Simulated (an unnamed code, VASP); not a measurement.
# GaSb in two plane-wave programs, part 3 of 4

One calculation is typed for both programs; each brings its own data sets. How far apart do they land? The structure shown is the end of the unnamed-code relaxation below.

VASP 6.6.1 and the unnamed code.

So far: The starting structure; the unnamed code: relaxation, r2SCAN; VASP: single point, r2SCAN, pair 1.

**3. VASP: single point, r2SCAN, pair 1 (continued)**

Level of this step: r2SCAN; plane waves and PAW (Ga_d, Sb) (VASP).

Numbers of over 12 decimals in the logs are rounded to 6 here.

Parts of OUTCAR (step 3):

```text
ion  position               nearest neighbor table
   1  0.000  0.000  0.000-   2 2.58   2 2.58   2 2.58   2 2.58
   2  0.750  0.750  0.750-   1 2.58   1 2.58   1 2.58   1 2.58

  LATTYP: Found a trigonal (rhomboedric) cell.
 ALAT       =     4.2184067861
 COS(alpha) =     0.4999620665

 Subroutine GETGRP returns: Found  6 space group operations
 (whereof  6 operations were pure point group operations)

The static configuration has the point symmetry C_3v.

   k-points           NKPTS =   1728   k-points in BZ     NKDIM =   1728   number of bands    NBANDS=     15

   dimension x,y,z NGX =    32 NGY =   32 NGZ =   32
   dimension x,y,z NGXF=    64 NGYF=   64 NGZF=   64

   ENCUT  =  550.0 eV  40.42 Ry    6.36 a.u.   8.07  8.07  8.07*2*pi/ulx,y,z

   NELECT =      18.0000    total number of electrons

 k-points in reciprocal lattice and weights: Points of the shifted mesh
   0.04166667  0.04166667  0.04166667       0.001
   0.04166667  0.04166667  0.12500000       0.001
   0.04166667  0.04166667  0.20833333       0.001
   0.04166667  0.04166667  0.29166667       0.001
   0.04166667  0.04166667  0.37500000       0.001
   0.04166667  0.04166667  0.45833333       0.001
   0.04166667  0.04166667  0.54166667       0.001
   0.04166667  0.04166667  0.62500000       0.001
   0.04166667  0.04166667  0.70833333       0.001
[...]
0.95833333  0.95833333  0.87500000       0.001
   0.95833333  0.95833333  0.95833333       0.001

 average (electrostatic) potential at core
       1 -69.8575       2 -92.0509

 E-fermi :   5.9210

 k-point     1 :       0.0417    0.0417    0.0417
  band No.  band energies     occupation
    ...
      5     -10.0912      2.00000
      6      -6.9864      2.00000
      7       5.0876      2.00000
      8       5.4620      2.00000
      9       5.4620      2.00000
     10       6.8170      0.00000
     11       8.4986      0.00000
     12       8.4986      0.00000
     13       8.5345      0.00000
     14      12.0690      0.00000
    ...

 k-point     2 :       0.0417    0.0417    0.1250
  band No.  band energies     occupation
    ...
      5     -10.0911      2.00000
      6      -6.8764      2.00000
      7       4.0020      2.00000
      8       5.0400      2.00000
      9       5.3939      2.00000
     10       7.2658      0.00000
     11       8.6027      0.00000
     12       8.7259      0.00000
     13       9.2289      0.00000
     14      12.6078      0.00000
    ...

 k-point     3 :       0.0417    0.0417    0.2083
  band No.  band energies     occupation
    ...
      5     -10.0912      2.00000
      6      -6.6071      2.00000
      7       2.4662      2.00000
      8       4.6335      2.00000
      9       5.0974      2.00000
     10       7.1897      0.00000
     11       8.9816      0.00000
     12       9.2588      0.00000
     13      10.3936      0.00000
     14      13.2369      0.00000
    ...

  Total        1.8100645      1.8100645      1.8100645      0.0008928      0.0008928      0.0008928
  in kB       54.6323077     54.6323077     54.6323077      0.0269484      0.0269484      0.0269484
  external PRESSURE =      54.6323077 kB  Pullay stress =       0.0000000 kB

  energy-cutoff  :      550.00
  volume of cell :       53.08
      direct lattice vectors                 reciprocal lattice vectors
    -0.000113149  2.982864043  2.982864043    -0.167614596  0.167620954  0.167620954
     2.982864043 -0.000113149  2.982864043     0.167620954 -0.167614596  0.167620954
     2.982864043  2.982864043 -0.000113149     0.167620954  0.167620954 -0.167614596

 POSITION                                       TOTAL-FORCE (eV/Angst)
 -----------------------------------------------------------------------------------
      0.00001      0.00001      0.00001         0.000787      0.000787      0.000787
      4.47422      4.47422      4.47422        -0.000787     -0.000787     -0.000787
 -----------------------------------------------------------------------------------
    total drift:                                0.000003      0.000003      0.000003

  FREE ENERGIE OF THE ION-ELECTRON SYSTEM (eV)
  ---------------------------------------------------
  free  energy   TOTEN  =       -37.5326780693 eV

  energy  without entropy=      -37.5326780693  energy(sigma->0) =      -37.53267807

 total charge
# of ion       s       p       d       tot
------------------------------------------
    1        0.876   0.845   9.974  11.696
    2        1.100   1.411   0.034   2.545
--------------------------------------------------
tot          1.976   2.256  10.008  14.241

[... 3 further parts left out ...]
```

The run ends at a pressure of 5.46 GPa, with forces up to 0.0014 eV/Å.

**4. Side by side**

Known differences besides the potentials themselves: VASP keeps PBE cores, the unnamed code makes them for the functional; the data sets hold 28 valence electrons in the unnamed code (on its PAW soft_1 files) and 18 in VASP; the cutoff is 500 eV in the unnamed code and 550 eV in VASP; the unnamed code's pressure holds a Pulay correction, VASP's none. Total energies have different zeros and are not compared.

The two programs side by side:

| quantity | unnamed code | VASP | difference |
| --- | --- | --- | --- |
| pressure (GPa) | 5.38 | 5.46 | -0.09 |
| gap on the k mesh (eV) | 0.938 | 0.918 | +0.020 |

A gap on the mesh is an upper bound, since the band edges may lie between its points.

**5. The unnamed code: relaxation, r2SCAN**

This run makes the geometry at which the two programs are then compared. The cell compared in this pair holds 54.24 Å³, against 53.08 Å³ for the pair before.

The structure compared here is the end of the unnamed-code relaxation.

Input file input.yaml:

```yaml
crystal:
  lattice:
    - [-0.0001139635, 3.0043242346, 3.0043242346]
    - [3.0043242346, -0.0001139635, 3.0043242346]
    - [3.0043242346, 3.0043242346, -0.0001139635]
  atoms:
    - { symbol: Ga, position: [2.1558e-06, 2.1558e-06, 2.1558e-06] }
    - { symbol: Sb, position: [0.7499978442, 0.7499978442, 0.7499978442] }
kpoints:
  mp_grid: { grid: [12, 12, 12], shift: [0.5, 0.5, 0.5] }
hamiltonian:
  xc: r2scan
  pseudopotentials: { kind: paw, paw: { folder: soft_1 } }
scf:
  occupations: { method: gaussian, width: 0.02 }
output:
  forces: true
  stress: true
  eigenvalues: true
relax:
  adjacent_minimum: "off"
  f_tol: 0.001
  max_steps: 60
  cell: { stress_tol: 0.01, fix: [volume] }
```

Launch:

```bash
dft run input.yaml --threads 4 --pin off --max-ram 10240MiB --backend cpu --events-out ev --progress --plain --runs-dir out
```

The program printed:

```text
[...]
Crystal: 2 atoms, lattice volume = 54.237 Å³
Basis set: ecut = 500 eV, 1411 PW (Γ), exchange–correlation on 128×128×128 points (64 copies of the dense FFT grid, shifted against one another)
Bands: 18, of which v1, the nominal top of the filled ones, is band 14 counted from 1 (13 counted from 0)
Symmetry: 6 space group operations
[...]
--- Relaxed structure (1 steps of the walk, 1 accepted, 1 SCFs on fresh bases) ---
[...]
cell:  # Å, volume = 54.2369 Å³
    - [-0.0001139635, 3.0043242346, 3.0043242346]
    - [3.0043242346, -0.0001139635, 3.0043242346]
    - [3.0043242346, 3.0043242346, -0.0001139635]
  atoms:
    - { symbol: Ga, position: [2.1558e-6, 2.1558e-6, 2.1558e-6] }
    - { symbol: Sb, position: [0.749998, 0.749998, 0.749998] }
[key lines of the parts left out:]
SCF converged after 6 iterations
Free energy (F): -10289.901972 eV
Fermi energy:    8.772573 eV
P = ⅓ Tr σ = 3.7928 GPa (37.928 kbar)
```

The job ended after 7.4 s (4 threads of AMD EPYC 9B45 (Zen 5), shared host; peak memory 0.73 GiB).

[end of part 3 of 4]

[Lines on the potential files, build, host, timing and source positions are cut from VASP's logs without a mark.]

[Logs are printed without paths, hosts, clocks, repeated set-up lines and the standing remarks that a program may print on its own settings, such as how far it seeks lower states.]

[Hosts, paths, dates, database ids (printed as entryN), source tags and the programs' standing remarks are cut or masked in the printed files.]

[VASP runs that did not converge can be left out without a line of their own.]
